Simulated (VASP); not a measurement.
# Gap, carriers and strain in TlBr (Pm-3m), part 5 of 7

Aim: the gap of TlBr, the masses at its band edges and their response to strain. The start is a cell from a database of measured crystal structures.

VASP 6.6.1, plane waves and PAW; the level of theory is named at each step.

So far, least gap on mesh and path (eV): step 3 (bands on a dense mesh, PBE) 1.86; step 5 (bands with spin-orbit coupling, PBE, spin-orbit coupling) 1.35; step 8 (bands on the mesh of the strain series, PBE) 1.86; step 10 (bands of the strained cell, strain hydrostatic -0.5 %, PBE) 1.82.

## (11) Strained cell, atoms relaxed, strain hydrostatic 0.5 %

Level of this step: PBE; plane waves and PAW (Tl_d, Br) (VASP).

File INCAR:

```
SYSTEM = TlBr
PREC = Accurate
ENCUT = 400
EDIFF = 1E-06
NELM = 100
ISMEAR = 0
SIGMA = 0.02
LREAL = .FALSE.
ALGO = Normal
GGA = PE
NBANDS = 16
LORBIT = 11
LWAVE = .FALSE.
LCHARG = .FALSE.
KPAR = 4
IBRION = 2
NSW = 30
ISIF = 2
EDIFFG = -0.003
```

File POSCAR:

```
TlBr
1.0
    3.9999000000      0.0000000000      0.0000000000
    0.0000000000      3.9999000000      0.0000000000
    0.0000000000      0.0000000000      3.9999000000
Tl Br
1 1
Direct
    0.0000000000      0.0000000000      0.0000000000
    0.5000000000      0.5000000000      0.5000000000
```

File KPOINTS:

```
Automatic mesh
0
Gamma
8 8 8
0 0 0
```

Potentials, in the order of the species: Tl_d and Br (PBE family, release 64).

On the command line:

```sh
mpirun -np 4 vasp_std
```

The program printed:

```text
[... set-up lines as in an earlier step ...]
 entering main loop
       N       E                     dE             d eps       ncg     rms          rms(c)
DAV:   1     0.835030532548E+02    0.83503E+02   -0.86561E+03  1160   0.873E+02
DAV:   2    -0.289534147637E+01   -0.86398E+02   -0.83878E+02  1416   0.205E+02
DAV:   3    -0.580071689410E+01   -0.29054E+01   -0.29024E+01  1304   0.339E+01
DAV:   4    -0.581501388922E+01   -0.14297E-01   -0.14297E-01  1472   0.293E+00
[...]
DAV:  10    -0.553876943192E+01   -0.13674E-03   -0.30702E-04  1256   0.919E-02    0.233E-02
DAV:  11    -0.553876826695E+01    0.11650E-05   -0.30198E-05  1288   0.372E-02    0.601E-03
DAV:  12    -0.553876874830E+01   -0.48135E-06   -0.28520E-06  1328   0.864E-03
   1 F= -.55387687E+01 E0= -.55387687E+01  d E =-.553877E+01
[...]
reached required accuracy - stopping structural energy minimisation
```

Elapsed: 11 s, on 4 MPI ranks of AMD EPYC 7R43, shared host; peak memory 0.55 GiB.

From OUTCAR (step 11):

```text
  Total        0.3104278      0.3104278      0.3104278      0.0000000     -0.0000000      0.0000000
  in kB        7.7718380      7.7718380      7.7718380      0.0000000     -0.0000000      0.0000000
  external PRESSURE =       7.7718380 kB  Pullay stress =       0.0000000 kB

 POSITION                                       TOTAL-FORCE (eV/Angst)
 -----------------------------------------------------------------------------------
      0.00000      0.00000      0.00000         0.000000      0.000000      0.000000
      1.99995      1.99995      1.99995         0.000000      0.000000      0.000000
 -----------------------------------------------------------------------------------
    total drift:                                0.000000      0.000000      0.000000

  FREE ENERGIE OF THE ION-ELECTRON SYSTEM (eV)
  ---------------------------------------------------
  free  energy   TOTEN  =        -5.5387687483 eV

  energy  without entropy=       -5.5387687483  energy(sigma->0) =       -5.53876875

[... 2 parts as in an earlier step ...]

[... 2 further parts left out ...]
[key lines of the parts left out:]
E-fermi :   2.3561
```

The forces vanish from the start, and no atom moves.

## (12) Bands of the strained cell, strain hydrostatic 0.5 %

Changes to INCAR since step 11:

```diff
@@ -10,3 +10,3 @@
 GGA = PE
-NBANDS = 16
+NBANDS = 22
 LORBIT = 11
@@ -15,5 +15,2 @@
 KPAR = 4
-IBRION = 2
-NSW = 30
 ISIF = 2
-EDIFFG = -0.003
```

POSCAR is that of step 11.

KPOINTS is that of step 11.

File KPOINTS_OPT:

```
Line mode
16
Line-mode
Reciprocal
  0.00000000   0.00000000   0.00000000 GAMMA
  0.00000000   0.50000000   0.00000000 X

  0.00000000   0.50000000   0.00000000 X
  0.50000000   0.50000000   0.00000000 M

  0.50000000   0.50000000   0.00000000 M
  0.00000000   0.00000000   0.00000000 GAMMA

  0.00000000   0.00000000   0.00000000 GAMMA
  0.50000000   0.50000000   0.50000000 R

  0.50000000   0.50000000   0.50000000 R
  0.00000000   0.50000000   0.00000000 X

  0.50000000   0.50000000   0.00000000 M
  0.50000000   0.50000000   0.50000000 R
```

On the command line:

```sh
mpirun -np 4 vasp_std
```

The program printed:

```text
[... set-up lines as in an earlier step ...]
 entering main loop
       N       E                     dE             d eps       ncg     rms          rms(c)
DAV:   1     0.875115913490E+02    0.87512E+02   -0.81558E+03  1580   0.636E+02
DAV:   2    -0.243186696476E+01   -0.89943E+02   -0.86736E+02  1888   0.175E+02
DAV:   3    -0.579342866219E+01   -0.33616E+01   -0.33453E+01  1884   0.284E+01
DAV:   4    -0.581488886233E+01   -0.21460E-01   -0.21458E-01  1730   0.272E+00
[...]
DAV:  10    -0.553876493990E+01   -0.12419E-03   -0.26962E-04  1774   0.631E-02    0.217E-02
DAV:  11    -0.553876837928E+01   -0.34394E-05   -0.14823E-05  1828   0.208E-02    0.677E-03
DAV:  12    -0.553876879366E+01   -0.41438E-06   -0.12775E-06  1718   0.449E-03
   1 F= -.55387688E+01 E0= -.55387688E+01  d E =-.493731E-39
 Start KPOINTS_OPT (optional k-point list driver)
k-point batch [1-35\96]
       N       E                     dE             ncg
DAV:   1    -0.249686454175E+03   -0.13373E+05     1612
DAV:   2    -0.334250866190E+04   -0.30928E+04     1862
DAV:   3    -0.345434699689E+04   -0.11184E+03     1904
DAV:   4    -0.345502397093E+04   -0.67697E+00     1736
DAV:   5    -0.345503229536E+04   -0.83244E-02     1982
DAV:   6    -0.345503246624E+04   -0.17088E-03     1800
DAV:   7    -0.345503247048E+04   -0.42376E-05     1840
DAV:   8    -0.345503247065E+04   -0.16596E-06     1230
[...]
k-point batch [71-96\96]
       N       E                     dE             ncg
DAV:   1     0.577027218951E+04   -0.15062E+05     1160
DAV:   2     0.340801808700E+04   -0.23623E+04     1388
DAV:   3     0.333026744197E+04   -0.77751E+02     1428
DAV:   4     0.332982612475E+04   -0.44132E+00     1304
DAV:   5     0.332982041385E+04   -0.57109E-02     1368
DAV:   6     0.332982029190E+04   -0.12195E-03     1302
DAV:   7     0.332982028893E+04   -0.29627E-05     1280
DAV:   8     0.332982028878E+04   -0.15157E-06      950
```

It took 34 s on 4 MPI ranks; peak memory 0.61 GiB.

Parts of OUTCAR (step 12):

```text
  Total        0.3110886      0.3110886      0.3110886     -0.0000000     -0.0000000     -0.0000000
  in kB        7.7883830      7.7883830      7.7883830     -0.0000000     -0.0000000     -0.0000000
  external PRESSURE =       7.7883830 kB  Pullay stress =       0.0000000 kB

 POSITION                                       TOTAL-FORCE (eV/Angst)
 -----------------------------------------------------------------------------------
      0.00000      0.00000      0.00000         0.000000      0.000000      0.000000
      1.99995      1.99995      1.99995         0.000000      0.000000      0.000000
 -----------------------------------------------------------------------------------
    total drift:                               -0.000000      0.000000      0.000000

  FREE ENERGIE OF THE ION-ELECTRON SYSTEM (eV)
  ---------------------------------------------------
  free  energy   TOTEN  =        -5.5387687937 eV

  energy  without entropy=       -5.5387687937  energy(sigma->0) =       -5.53876879

[... 2 parts as in an earlier step ...]

[... 1 further part left out ...]
[key lines of the parts left out:]
E-fermi :   2.4011
```

The run ends at a pressure of 0.78 GPa.

## (13) Strained cell, atoms relaxed, strain along x -0.5 %

Changes to INCAR since step 12:

```diff
@@ -10,3 +10,3 @@
 GGA = PE
-NBANDS = 22
+NBANDS = 16
 LORBIT = 11
@@ -15,2 +15,5 @@
 KPAR = 4
+IBRION = 2
+NSW = 30
 ISIF = 2
+EDIFFG = -0.003
```

File POSCAR:

```
TlBr
1.0
    3.9601000000      0.0000000000      0.0000000000
    0.0000000000      3.9800000000      0.0000000000
    0.0000000000      0.0000000000      3.9800000000
Tl Br
1 1
Direct
    0.0000000000      0.0000000000      0.0000000000
    0.5000000000      0.5000000000      0.5000000000
```

KPOINTS is that of step 12.

On the command line:

```sh
mpirun -np 4 vasp_std
```

The program printed:

```text
[... set-up lines as in an earlier step ...]
 entering main loop
       N       E                     dE             d eps       ncg     rms          rms(c)
DAV:   1     0.836080229319E+02    0.83608E+02   -0.84762E+03  2496   0.876E+02
DAV:   2    -0.299931164535E+01   -0.86607E+02   -0.83805E+02  3112   0.203E+02
DAV:   3    -0.577898703550E+01   -0.27797E+01   -0.27766E+01  2688   0.336E+01
DAV:   4    -0.579304049750E+01   -0.14053E-01   -0.14053E-01  3256   0.291E+00
[...]
DAV:  10    -0.552991694355E+01   -0.12429E-03   -0.27427E-04  2696   0.883E-02    0.205E-02
DAV:  11    -0.552991685486E+01    0.88691E-07   -0.28429E-05  2864   0.368E-02    0.635E-03
DAV:  12    -0.552991720775E+01   -0.35289E-06   -0.30344E-06  2808   0.877E-03
   1 F= -.55299172E+01 E0= -.55299172E+01  d E =-.552992E+01
[...]
reached required accuracy - stopping structural energy minimisation
```

Elapsed: 22 s, on 4 MPI ranks; peak memory 0.64 GiB.

OUTCAR, selected parts (step 13):

```text
  Total        0.5337803      0.4842288      0.4842288      0.0000000      0.0000000      0.0000000
  in kB       13.6332943     12.3676984     12.3676984      0.0000000      0.0000000      0.0000000
  external PRESSURE =      12.7895637 kB  Pullay stress =       0.0000000 kB

 POSITION                                       TOTAL-FORCE (eV/Angst)
 -----------------------------------------------------------------------------------
      0.00000      0.00000      0.00000         0.000000      0.000000      0.000000
      1.98005      1.99000      1.99000         0.000000      0.000000      0.000000
 -----------------------------------------------------------------------------------
    total drift:                                0.000000      0.000000      0.000000

  FREE ENERGIE OF THE ION-ELECTRON SYSTEM (eV)
  ---------------------------------------------------
  free  energy   TOTEN  =        -5.5299172077 eV

  energy  without entropy=       -5.5299172077  energy(sigma->0) =       -5.52991721

[... 1 part as in an earlier step ...]

[... 3 further parts left out ...]
[key lines of the parts left out:]
E-fermi :   2.6041
```

The run keeps the 16 symmetry operations of its start, so it cannot find a distortion of lower symmetry.

The forces vanish from the start, and no atom moves.

## (14) Bands of the strained cell, strain along x -0.5 %

Changes to INCAR since step 13:

```diff
@@ -10,3 +10,3 @@
 GGA = PE
-NBANDS = 16
+NBANDS = 22
 LORBIT = 11
@@ -15,5 +15,2 @@
 KPAR = 4
-IBRION = 2
-NSW = 30
 ISIF = 2
-EDIFFG = -0.003
```

POSCAR is that of step 13.

KPOINTS is that of step 13.

File KPOINTS_OPT:

```
Line mode
16
Line-mode
Reciprocal
  0.00000000   0.00000000   0.00000000 GAMMA
  0.00000000   0.00000000   0.50000000 X

  0.00000000   0.00000000   0.50000000 X
  0.00000000   0.50000000   0.50000000 M

  0.00000000   0.50000000   0.50000000 M
  0.00000000   0.00000000   0.00000000 GAMMA

  0.00000000   0.00000000   0.00000000 GAMMA
  0.50000000   0.00000000   0.00000000 Z

  0.50000000   0.00000000   0.00000000 Z
  0.50000000   0.00000000   0.50000000 R

  0.50000000   0.00000000   0.50000000 R
  0.50000000   0.50000000   0.50000000 A

  0.50000000   0.50000000   0.50000000 A
  0.50000000   0.00000000   0.00000000 Z

  0.00000000   0.00000000   0.50000000 X
  0.50000000   0.00000000   0.50000000 R

  0.00000000   0.50000000   0.50000000 M
  0.50000000   0.50000000   0.50000000 A
```

On the command line:

```sh
mpirun -np 4 vasp_std
```

The program printed:

```text
[... set-up lines as in an earlier step ...]
 entering main loop
       N       E                     dE             d eps       ncg     rms          rms(c)
DAV:   1     0.870932793120E+02    0.87093E+02   -0.81226E+03  3452   0.635E+02
DAV:   2    -0.256371415542E+01   -0.89657E+02   -0.86130E+02  3942   0.174E+02
DAV:   3    -0.577465901933E+01   -0.32109E+01   -0.31974E+01  4072   0.280E+01
DAV:   4    -0.579296944385E+01   -0.18310E-01   -0.18309E-01  3634   0.258E+00
[...]
DAV:  10    -0.552991266402E+01   -0.11260E-03   -0.23827E-04  3798   0.601E-02    0.183E-02
DAV:  11    -0.552991696272E+01   -0.42987E-05   -0.14512E-05  3966   0.209E-02    0.614E-03
DAV:  12    -0.552991724218E+01   -0.27946E-06   -0.17103E-06  3670   0.506E-03
   1 F= -.55299172E+01 E0= -.55299172E+01  d E =-.463766E-37
 Start KPOINTS_OPT (optional k-point list driver)
k-point batch [1-75\144]
       N       E                     dE             ncg
DAV:   1    -0.148294211164E+03   -0.24706E+05     3468
DAV:   2    -0.691197726831E+04   -0.67637E+04     3978
DAV:   3    -0.715327819533E+04   -0.24130E+03     4056
DAV:   4    -0.715464254584E+04   -0.13644E+01     3752
DAV:   5    -0.715465942531E+04   -0.16879E-01     4092
DAV:   6    -0.715465977772E+04   -0.35241E-03     3888
DAV:   7    -0.715465978644E+04   -0.87207E-05     3982
DAV:   8    -0.715465978677E+04   -0.33707E-06     2700
k-point batch [76-144\144]
       N       E                     dE             ncg
DAV:   1     0.243087556945E+04   -0.40787E+05     3172
DAV:   2    -0.371029179855E+04   -0.61412E+04     3778
DAV:   3    -0.391104163661E+04   -0.20075E+03     3758
DAV:   4    -0.391221131092E+04   -0.11697E+01     3510
DAV:   5    -0.391222634936E+04   -0.15038E-01     3726
DAV:   6    -0.391222666895E+04   -0.31959E-03     3552
DAV:   7    -0.391222667663E+04   -0.76827E-05     3412
DAV:   8    -0.391222667704E+04   -0.40554E-06     2562
```

Wall time 54 s (4 MPI ranks); peak memory 0.82 GiB.

Parts of OUTCAR (step 14):

```text
  Total        0.5343588      0.4848211      0.4848211     -0.0000000      0.0000000      0.0000000
  in kB       13.6480706     12.3828279     12.3828279     -0.0000000      0.0000000      0.0000000
  external PRESSURE =      12.8045754 kB  Pullay stress =       0.0000000 kB

 POSITION                                       TOTAL-FORCE (eV/Angst)
 -----------------------------------------------------------------------------------
      0.00000      0.00000      0.00000         0.000000      0.000000      0.000000
      1.98005      1.99000      1.99000         0.000000      0.000000      0.000000
 -----------------------------------------------------------------------------------
    total drift:                               -0.000000      0.000000      0.000000

  FREE ENERGIE OF THE ION-ELECTRON SYSTEM (eV)
  ---------------------------------------------------
  free  energy   TOTEN  =        -5.5299172422 eV

  energy  without entropy=       -5.5299172422  energy(sigma->0) =       -5.52991724

[... 1 part as in an earlier step ...]

[... 2 further parts left out ...]
[key lines of the parts left out:]
E-fermi :   2.6157
```

Within 0.02 Å the cell has space group Pm-3m; at a tight tolerance a small distortion makes it P4/mmm.

The electronic bands at the labelled points (eV, zero at the valence-band top; v1 is the highest filled band, c1 the lowest empty one):

```csv
point,v4,v3,v2,v1,c1,c2,c3,c4
Γ,-4.67,-1.34,-1.34,-1.30,6.98,7.02,7.23,7.23
0.47 of the way,-5.09,-1.13,-1.09,-0.99,4.30,6.54,6.61,7.33
X,-5.58,-0.84,-0.81,0.00,1.85,5.73,5.81,7.99
0.47 of the way,-5.11,-2.03,-1.01,-0.77,3.27,5.15,6.36,8.64
M,-3.78,-2.97,-2.97,-0.72,4.89,4.89,7.43,7.71
0.53 of the way,-5.03,-2.14,-0.95,-0.36,3.73,5.52,6.55,8.49
Γ,-4.67,-1.34,-1.34,-1.30,6.98,7.02,7.23,7.23
0.53 of the way,-5.17,-1.07,-1.07,-0.88,3.86,6.40,6.40,7.40
Z,-5.55,-0.83,-0.83,-0.01,1.82,5.75,5.75,7.98
0.47 of the way,-5.09,-2.03,-1.01,-0.79,3.23,5.16,6.30,8.63
R,-3.75,-2.97,-2.96,-0.75,4.84,4.88,7.38,7.68
0.47 of the way,-3.40,-2.59,-2.58,-1.35,3.52,3.55,4.35,9.46
A,-2.76,-1.96,-1.94,-1.94,2.10,2.13,2.13,12.82
0.53 of the way,-4.62,-2.05,-1.40,-1.31,3.60,3.64,6.09,9.76
Z,-5.55,-0.83,-0.83,-0.01,1.82,5.75,5.75,7.98
jump to X,-5.58,-0.84,-0.81,0.00,1.85,5.73,5.81,7.99
0.53 of the way,-4.96,-2.23,-1.26,-0.79,3.54,5.06,6.44,8.66
R,-3.75,-2.97,-2.96,-0.75,4.84,4.88,7.38,7.68
jump to M,-3.78,-2.97,-2.97,-0.72,4.89,4.89,7.43,7.71
0.47 of the way,-3.42,-2.58,-2.58,-1.34,3.56,3.56,4.36,9.52
A,-2.76,-1.96,-1.94,-1.94,2.10,2.13,2.13,12.82
```

Of the projections kept (Tl, Br), the largest for each band there; the rest of the weight can lie on other orbitals:

```csv
point,v4,v3,v2,v1,c1,c2,c3,c4
Γ,Tl 0.88,Br 0.96,Br 0.96,Br 0.96,Br 0.55,Br 0.55,Tl 0.78,Tl 0.78
X,Tl 0.78,Br 0.98,Br 0.98,Br 0.63,Tl 0.78,Tl 0.90,Tl 0.90,Br 1.00
M,Tl 0.99,Br 0.89,Br 0.89,Br 1.00,Tl 0.55,Tl 0.55,Tl 1.00,Br 0.66
Γ,Tl 0.88,Br 0.96,Br 0.96,Br 0.96,Br 0.55,Br 0.55,Tl 0.78,Tl 0.78
Z,Tl 0.77,Br 0.98,Br 0.98,Br 0.63,Tl 0.78,Tl 0.90,Tl 0.90,Br 1.00
R,Tl 0.99,Br 0.89,Br 0.89,Br 1.00,Tl 0.55,Tl 0.56,Tl 1.00,Br 0.65
```

The electronic bands as a text plot (rows in eV, shown from -5.6 to 7.3 only):

```
    7.0 |++       +  ++   +++++       + +                ++
    6.5 |  ++    +     +++ +   +     +            ++    +   +
    5.9 |    ++++        ++  +  +++++    +          ++++
    5.4 | +    +++     ++ +   +    ++            +  +  +
    4.9 |         +++++  +           ++++       +  +    ++++ +
    4.3 |  +      +  +                +  ++              +  +
    3.8 |             +++      +     +    +    + ++     +    ++
    3.3 |   +    +                        ++    +++           +
    2.7 |       +               +   +      ++ ++   +   +       +
    2.2 |    + +                 + +        +++     + +         +
    1.7 |     +                   +                  +
    1.1 |
    0.6 |
    0.0 |     **                 **                 ***
   -0.5 |   **  * **** ***      *  *   *           *   *  **
   -1.0 | ********    ****** ********** **        ********  **
   -1.6 |*      *     *  *****     ***    **   *** *   * *    **
   -2.1 |        **     *             *    ********     *      **
   -2.6 |         ** ***             *** ** **           ** *** *
   -3.2 |          ***                 ** **  **          **  **
   -3.7 |           *                  ***                 ***
   -4.2 |          * *                *         **        *
   -4.8 |**       *   *********      *            *     **
   -5.3 |  *******             ******              *****
         Γ    X     M       Γ     Z    R     A      Z|X   R|M   A
```

## (15) Strained cell, atoms relaxed, strain along x 0.5 %

Changes to INCAR since step 14:

```diff
@@ -10,3 +10,3 @@
 GGA = PE
-NBANDS = 22
+NBANDS = 16
 LORBIT = 11
@@ -15,2 +15,5 @@
 KPAR = 4
+IBRION = 2
+NSW = 30
 ISIF = 2
+EDIFFG = -0.003
```

Changes to POSCAR since step 14:

```diff
@@ -2,3 +2,3 @@
 1.0
-    3.9601000000      0.0000000000      0.0000000000
+    3.9999000000      0.0000000000      0.0000000000
     0.0000000000      3.9800000000      0.0000000000
```

KPOINTS is that of step 14.

On the command line:

```sh
mpirun -np 4 vasp_std
```

The program printed:

```text
[... set-up lines as in an earlier step ...]
 entering main loop
       N       E                     dE             d eps       ncg     rms          rms(c)
DAV:   1     0.817207582879E+02    0.81721E+02   -0.84459E+03  2520   0.869E+02
DAV:   2    -0.301570053176E+01   -0.84736E+02   -0.82202E+02  3040   0.202E+02
DAV:   3    -0.579100484765E+01   -0.27753E+01   -0.27714E+01  2824   0.334E+01
DAV:   4    -0.580441632460E+01   -0.13411E-01   -0.13411E-01  3104   0.283E+00
[...]
DAV:  10    -0.553478013142E+01   -0.13047E-03   -0.28986E-04  2680   0.901E-02    0.218E-02
DAV:  11    -0.553477952265E+01    0.60878E-06   -0.29205E-05  2944   0.369E-02    0.618E-03
DAV:  12    -0.553477994274E+01   -0.42009E-06   -0.29744E-06  2768   0.873E-03
   1 F= -.55347799E+01 E0= -.55347799E+01  d E =-.553478E+01
[...]
reached required accuracy - stopping structural energy minimisation
```

Wall time 22 s (4 MPI ranks); peak memory 0.65 GiB; 82 s of CPU time.

From OUTCAR (step 15):

```text
  Total        0.3714656      0.4202559      0.4202559      0.0000000      0.0000000      0.0000000
  in kB        9.3932070     10.6269620     10.6269620      0.0000000      0.0000000      0.0000000
  external PRESSURE =      10.2157103 kB  Pullay stress =       0.0000000 kB

 POSITION                                       TOTAL-FORCE (eV/Angst)
 -----------------------------------------------------------------------------------
      0.00000      0.00000      0.00000         0.000000      0.000000      0.000000
      1.99995      1.99000      1.99000         0.000000      0.000000      0.000000
 -----------------------------------------------------------------------------------
    total drift:                                0.000000      0.000000      0.000000

  FREE ENERGIE OF THE ION-ELECTRON SYSTEM (eV)
  ---------------------------------------------------
  free  energy   TOTEN  =        -5.5347799427 eV

  energy  without entropy=       -5.5347799427  energy(sigma->0) =       -5.53477994

[... 2 parts as in an earlier step ...]

[... 2 further parts left out ...]
[key lines of the parts left out:]
E-fermi :   2.4793
```

The forces vanish from the start, and no atom moves.

(Continued in part 6 of 7.)

[Lines on the potential files, build, host, timing and source positions are cut from VASP's logs without a mark.]

[Logs are printed without paths, hosts, clocks, repeated set-up lines and the standing remarks that a program may print on its own settings, such as how far it seeks lower states.]

[Hosts, paths, dates, database ids (printed as entryN), source tags and the programs' standing remarks are cut or masked in the printed files.]

[In band tables of VASP the shares of atoms and orbitals are scaled to a sum of 1 inside the atoms' spheres.]

[Gaps and slopes under strain along one axis are those of the sampled path and mesh points; where strain splits equal valleys, another of them can be the edge.]
